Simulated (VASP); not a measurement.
## SbPb: equation of state with PBE

SbPb:

```
Pb Sb
1.0
     0.00000    3.16124    3.16124
     3.16124    0.00000    3.16124
     3.16124    3.16124    0.00000
Pb Sb
1 1
Cartesian
  0.0000 0.0000 0.0000
  3.1612 3.1612 3.1612
```

The cell comes from a database or a generator and needn't be the stable form of this composition.

```yaml
Program: VASP 6.6.1
Task: equation of state
Functional: PBE
Potentials_or_basis: VASP PAW PBE potentials, release 64 (Pb_d, Sb)
Cutoff: 520 eV
k_mesh: 7 × 7 × 7
Occupations: fermi-dirac, width 0.05 eV
Spin: no spin polarisation
```

```yaml
Equilibrium_volume: 32.51 Å³/atom
Bulk_modulus: 43 GPa
Pressure_derivative_of_the_bulk_modulus: 4.8
```

Energy against volume, from the lowest point:
```
volume (Å³/atom)  energy (meV/atom)
          29.696              38.33
          30.328              21.98
          30.960              10.49
          31.592               3.33
          32.224               0.00
          32.855               0.14
          33.487               3.34
```

All runs of the series together: 2.6 min on 1 thread of Intel(R) Xeon(R) Platinum 8488C (Sapphire Rapids) (shared host).

Spin-orbit coupling is left out, which matters for the levels of Pb, Sb.
